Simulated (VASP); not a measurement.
Si, 2 atoms in the cell. The structure is cubic, space group Fd-3m (No. 227). Conventional cell: a = 5.444 Å, b = 5.444 Å, c = 5.444 Å, α = 90.00°, β = 90.00°, γ = 90.00°. Within 3.1 Å of Si (site symmetry -43m) lie 4 Si at 2.36 Å. 

```yaml
Program: VASP 6.6.1
Task: single point
Functional: LDA
Potentials_or_basis: VASP PAW LDA potentials, release 64 (Si)
Cutoff: 400 eV
k_mesh: 8 × 8 × 8
Occupations: tetrahedron, width 0.05 eV
Spin: collinear spin, zero start
Starting_moments: "[0.0, 0.0] μB"
Dipole_correction: no
k_mesh_for_the_DOS: 12 × 12 × 12
Occupations_for_the_DOS: tetrahedron
Further_INCAR_settings: ALGO = Normal; EDIFF = 1e-06
```

Potentials or basis: VASP PAW LDA potentials, release 64 (Si).

Run with:

```sh
$ cat potpaw_LDA.64/Si/POTCAR > POTCAR
$ cp INCAR.step1 INCAR
$ cp KPOINTS.step1 KPOINTS
$ mpirun -np 1 vasp_std > vasp.out
$ cp INCAR.step2 INCAR
$ cp KPOINTS.step2 KPOINTS
$ mpirun -np 1 vasp_std > vasp.out
```

Hardware: 1 thread of Intel(R) Xeon(R) 6975P-C (Granite Rapids), with other jobs on the host.

Task: How long does it take, and how much memory?

Result: Wall time 18 s on 1 thread of Intel(R) Xeon(R) 6975P-C (Granite Rapids), on a shared host, peak memory 0.14 GiB. Counts: k points 72.
